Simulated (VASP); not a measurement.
# CaZn3 (Fm-3m) in VASP: single point with PBEsol

Aim: the single point of CaZn3 with PBEsol.

All numbers are computed with VASP 6.6.1; they aren't measurements. Logs are shortened: lines on timing, memory, paths and dates and some standing lists are left out, and cuts for length are marked.

## Step 1: The cell of the first run

The structure is cubic, space group Fm-3m (No. 225). Conventional cell: a = 6.548 Å, b = 6.548 Å, c = 6.548 Å, α = 90.00°, β = 90.00°, γ = 90.00°. Ca (site symmetry m-3m) has 14 Zn at 2.84 to 3.27 Å within 3.7 Å. Within 3.7 Å of Zn (site symmetry m-3m) lie 8 Zn at 2.84 Å and 6 Ca at 3.27 Å. Within 3.7 Å of Zn (site symmetry -43m) lie 4 Ca at 2.84 Å and 10 Zn at 2.84 to 3.27 Å.

## Step 2: Single point, PBEsol

Input file INCAR:

```
PREC = Accurate
ENCUT = 520
EDIFF = 1E-6
ISMEAR = -1
SIGMA = 0.02
LREAL = F
LASPH = T
NELM = 60
ALGO = Normal
ISIF = 2
LWAVE = F
LCHARG = F
GGA = PS
NBANDS = 31
```

Input file KPOINTS:

```
Automatic mesh
0
Gamma
  7 7 7
```

Input file POSCAR:

```
CaZn3
1.0
    0.0000000000      3.2742037631      3.2742037631
    3.2742037631      0.0000000000      3.2742037631
    3.2742037631      3.2742037631      0.0000000000
Ca Zn
1 3
Direct
    0.5000000000      0.5000000000      0.5000000000
    0.0000000000      0.0000000000      0.0000000000
    0.2500000000      0.2500000000      0.2500000000
    0.7500000000      0.7500000000      0.7500000000
```

Potentials or basis: VASP PAW PBE potentials, release 64 (Ca_sv, Zn).

Command:

```console
> cat potpaw_PBE.64/Ca_sv/POTCAR potpaw_PBE.64/Zn/POTCAR > POTCAR
> mpirun -np 1 vasp_std > vasp.out
```

OUTCAR:

```text
PREC = Accurate
   ENCUT = 520
   EDIFF = 1E-6
   ISMEAR = -1
   LREAL = F
   LASPH = T
   NELM = 60
   ISIF = 2
   GGA = PS

 ion  position               nearest neighbor table
   1  0.500  0.500  0.500-   3 2.84   3 2.84   3 2.84   3 2.84   4 2.84   4 2.84   4 2.84   4 2.84

   2  0.000  0.000  0.000-   4 2.84   4 2.84   4 2.84   3 2.84   4 2.84   3 2.84   3 2.84   3 2.84

   3  0.250  0.250  0.250-   2 2.84   2 2.84   2 2.84   1 2.84   2 2.84   1 2.84   1 2.84   1 2.84

   4  0.750  0.750  0.750-   1 2.84   1 2.84   1 2.84   1 2.84   2 2.84   2 2.84   2 2.84   2 2.84

  LATTYP: Found a face centered cubic cell.
 ALAT       =     6.5484075262

  Lattice vectors:

 A1 = (   0.0000000000,   3.2742037631,   3.2742037631)
 A2 = (   3.2742037631,   0.0000000000,   3.2742037631)
 A3 = (   3.2742037631,   3.2742037631,   0.0000000000)

Analysis of symmetry for initial positions (statically):
=====================================================================
 Subroutine PRICEL returns:
 Original cell was already a primitive cell.

 Routine SETGRP: Setting up the symmetry group for a
 face centered cubic supercell.

 Subroutine GETGRP returns: Found 48 space group operations
 (whereof 48 operations were pure point group operations)
 out of a pool of 48 trial point group operations.

The static configuration has the point symmetry O_h .

Analysis of symmetry for dynamics (positions and initial velocities):
=====================================================================
 Subroutine PRICEL returns:
 Original cell was already a primitive cell.

 Routine SETGRP: Setting up the symmetry group for a
 face centered cubic supercell.

 Subroutine GETGRP returns: Found 48 space group operations
 (whereof 48 operations were pure point group operations)
 out of a pool of 48 trial point group operations.

The dynamic configuration has the point symmetry O_h .

 Subroutine INISYM returns: Found 48 space group operations
 (whereof 48 operations are pure point group operations),
 and found     1 'primitive' translations

----------------------------------------------------------------------------------------

                                     Primitive cell

  volume of cell :      70.2016

  direct lattice vectors                    reciprocal lattice vectors
[... 83 lines left out ...]
   LASPH  =      T    aspherical Exc in radial PAW
   ENCUT  =  520.0 eV  38.22 Ry    6.18 a.u.   8.61  8.61  8.61*2*pi/ulx,y,z
   NELM   =     60;   NELMIN=  2; NELMDL= -5     # of ELM steps
   EDIFF  = 0.1E-05   stopping-criterion for ELM
   LREAL  =      F    real-space projection
   EDIFFG = 0.1E-04   stopping-criterion for IOM
   NSW    =      0    number of steps for IOM
   IBRION =     -1    ionic relax: 0-MD 1-quasi-New 2-CG
   NFREE  =      0    steps in history (QN), initial steepest desc. (CG)
   ISIF   =      2    stress and relaxation
   ISYM   =      2    0-nonsym 1-usesym 2-fastsym
   POTIM  = 0.5000    time-step for ionic-motion
   TEBEG  =    0.0;   TEEND  =   0.0 temperature during run
   PSTRESS=    0.0 pullay stress
   NELECT =      46.0000    total number of electrons
   NUPDOWN=      -1.0000    fix difference up-down
   EMIN   =  10.00;   EMAX   =-10.00  energy-range for DOS
   EFERMI =   0.00;   METHOD = LEGACY
   ISMEAR =    -1;   SIGMA  =   0.02  broadening in eV -4-tet -1-fermi 0-gaus
   EFERMI_NEDOS =   21; number of points for ismear=-14 and -15
   IALGO  =     38    algorithm
   IMIX   =      4    mixing-type and parameters
     AMIX     =   0.40;   BMIX     =  1.00
     AMIX_MAG =   1.60;   BMIX_MAG =  1.00
  volume/ion in A,a.u.               =      17.55       118.44
  Fermi-wavevector in a.u.,A,eV,Ry     =   1.421931  2.687059 27.509438  2.021887
  Thomas-Fermi vector in A             =   2.542688
   LORBIT       =      0    0 simple, 1 ext, 2 COOP (PROOUT), +10 PAW based schemes
   GGA     = PS    functional components
   LHFCALC =     F    Hartree Fock is set to
   AEXX    =    0.0000 exact exchange contribution
   IVDW    =     0    specifies the selected vdW correction
   LEPSILON=     F    determine dielectric tensor
   LRPA    =     F    only Hartree local field effects (RPA)
 non-spin polarized calculation
  energy-cutoff  :      520.00
  volume of cell :       70.20
 maximum number of plane-waves:      1917
   NGX = 17   NGY = 17   NGZ = 17

 number of electron      46.0000018 magnetization

 Free energy of the ion-electron system (eV)
  ---------------------------------------------------
  ext. energy  EPLUGINS =         0.00000000
  ---------------------------------------------------
  free energy    TOTEN  =        -7.45858257 eV

  energy without entropy =       -7.45661893  energy(sigma->0) =       -7.45760075

 E-fermi :   3.0572     XC(G=0): -11.0402

 val. band max:        2.9632738699   @ k =   0.2857   0.0000   0.0000
 cond. band min:       3.0754753038   @ k =  -0.4286   0.2857   0.0000
 fundamental gap:      0.1122014339
 Fermi energy:         3.0572022144

 k-point     1 :       0.0000    0.0000    0.0000
  band No.  band energies     occupation
      1     -37.0931      2.00000
      2     -18.2969      2.00000
      3     -18.2969      2.00000
      4     -18.2969      2.00000
      5      -5.4584      2.00000
      6      -4.5716      2.00000
[... 669 lines left out ...]
     30       9.7756      0.00000
     31      10.3111      0.00000

------------------------ aborting loop because EDIFF is reached ----------------------------------------

  FORCE on cell =-STRESS in cart. coord.  units (eV):
  Direction    XX          YY          ZZ          XY          YZ          ZX
  --------------------------------------------------------------------------------------
  -------------------------------------------------------------------------------------
  Total        0.1254056      0.1254056      0.1254056      0.0000000      0.0000000      0.0000000
  in kB        2.8620713      2.8620713      2.8620713      0.0000000      0.0000000      0.0000000
  external PRESSURE =       2.8620713 kB  Pullay stress =       0.0000000 kB

 VOLUME and BASIS-vectors are now :
 -----------------------------------------------------------------------------
  energy-cutoff  :      520.00
  volume of cell :       70.20
      direct lattice vectors                 reciprocal lattice vectors
     0.000000000  3.274203763  3.274203763    -0.152708883  0.152708883  0.152708883
     3.274203763  0.000000000  3.274203763     0.152708883 -0.152708883  0.152708883
     3.274203763  3.274203763  0.000000000     0.152708883  0.152708883 -0.152708883

 POSITION                                       TOTAL-FORCE (eV/Angst)
 -----------------------------------------------------------------------------------
      3.27420      3.27420      3.27420        -0.000000     -0.000000     -0.000000
      0.00000      0.00000      0.00000        -0.000000     -0.000000     -0.000000
      1.63710      1.63710      1.63710         0.000000      0.000000      0.000000
      4.91131      4.91131      4.91131         0.000000     -0.000000     -0.000000
 -----------------------------------------------------------------------------------
    total drift:                                0.000000      0.000000      0.000000

  FREE ENERGIE OF THE ION-ELECTRON SYSTEM (eV)
  ---------------------------------------------------
  free  energy   TOTEN  =        -7.4585825748 eV

  energy  without entropy=       -7.4566189349  energy(sigma->0) =       -7.45760075
```

It took 34 s on 1 thread of AMD EPYC 9R45 (Zen 5), shared host; peak memory 0.19 GiB.

What came out:

| Property | Result |
| --- | --- |
| Free energy | -7.4586 eV |
| Pressure | 0.3 GPa |
| Band gap on the k mesh | zero (band 23 reaches 3.71 eV, above the bottom of band 24 at 1.97 eV) |

Levels at points of the mesh, in eV from the Fermi level:
```tsv
k point	band 20	band 21	band 22	band 23	band 24	band 25	band 26	band 27
(0.00, 0.00, 0.00)	-6.86	0.11	0.11	0.11	1.02	2.92	2.92	2.92
```

Caveat: the PAW data sets were made with another functional, which shifts forces and pressure a little.
